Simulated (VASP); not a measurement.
Wanted: the native input for a VASP 6.6.1 run.

```
Task                   : single point
Functional             : PBE
Potentials or basis    : VASP PAW PBE potentials, release 64 (K_sv, Rh_pv, P)
Cutoff                 : 520 eV
k mesh                 : 2 × 2 × 2
Occupations            : fermi-dirac, width 0.1 eV
Spin                   : no spin polarisation
Dipole correction      : no
Further INCAR settings : LREAL = Auto; ALGO = Fast; EDIFF = 1e-07; NBANDS = 108
```

The structure of K3P8Rh8 (a cell with a defect) lies in POSCAR:

```
K3P8Rh8
1.0
    0.0000000000      7.8506740000     -0.0000003000
    7.8506740000      0.0000000000     -0.0000003000
    1.9626682500      1.9626682500     -6.5621041500
K Rh P
3 8 8
Direct
    0.0007929614     -0.0003440110      0.0004329404
    0.0008017539      0.4996552281      0.0004298697
    0.5007558634     -0.0005160019      0.0004850350
    0.3755979269      0.1245110776      0.5000397395
    0.1256209772      0.3744585929      0.5000833231
    0.3754929355      0.6248843890      0.5004760096
    0.1255226389      0.8748544797      0.5004746381
    0.8759892128      0.1244164179      0.5004275496
    0.6260255364      0.3743805184      0.5004216064
    0.8758801680      0.6247965030      0.5008601623
    0.6259351205      0.8747765576      0.5008123118
    0.1746068502      0.1734807049      0.3067800891
    0.3284650440      0.3272949534      0.6925918424
    0.1744480777      0.6721903098      0.3073978559
    0.3282256685      0.8259537617      0.6934968647
    0.6733309360      0.1733477499      0.3073282136
    0.8270412290      0.3270473431      0.6935221615
    0.6730625872      0.6719437024      0.3083572815
    0.8268847692      0.8258016775      0.6941495289
```

One way to write it, as run:

INCAR

```
SYSTEM = K3P8Rh8
ALGO = Fast
EDIFF = 1E-7
ENCUT = 520
GGA = PE
ISIF = 2
ISMEAR = -1
LASPH = .TRUE.
LCHARG = .FALSE.
LREAL = Auto
LWAVE = .FALSE.
NBANDS = 108
NELM = 100
PREC = Accurate
SIGMA = 0.1
```

KPOINTS

```
k-points
0
G
  2 2 2
  0 0 0
```

Potentials or basis: VASP PAW PBE potentials, release 64 (K_sv, Rh_pv, P).

Command:

```bash
$ cat potpaw_PBE.64/K_sv/POTCAR potpaw_PBE.64/Rh_pv/POTCAR potpaw_PBE.64/P/POTCAR > POTCAR
$ mpirun -np 1 vasp_std > vasp.out
```

Results of the run:

The pressure is 0.5 GPa and the largest force is 0.020 eV/Å. The band gap on the k mesh is none (metal or under the smearing width).

Caveat: the k mesh is coarse (spacing up to 0.48 Å⁻¹), so the values aren't converged.

It took 11 min on 1 thread of Intel(R) Xeon(R) 6975P-C (Granite Rapids) (shared host), peak memory 0.58 GiB.
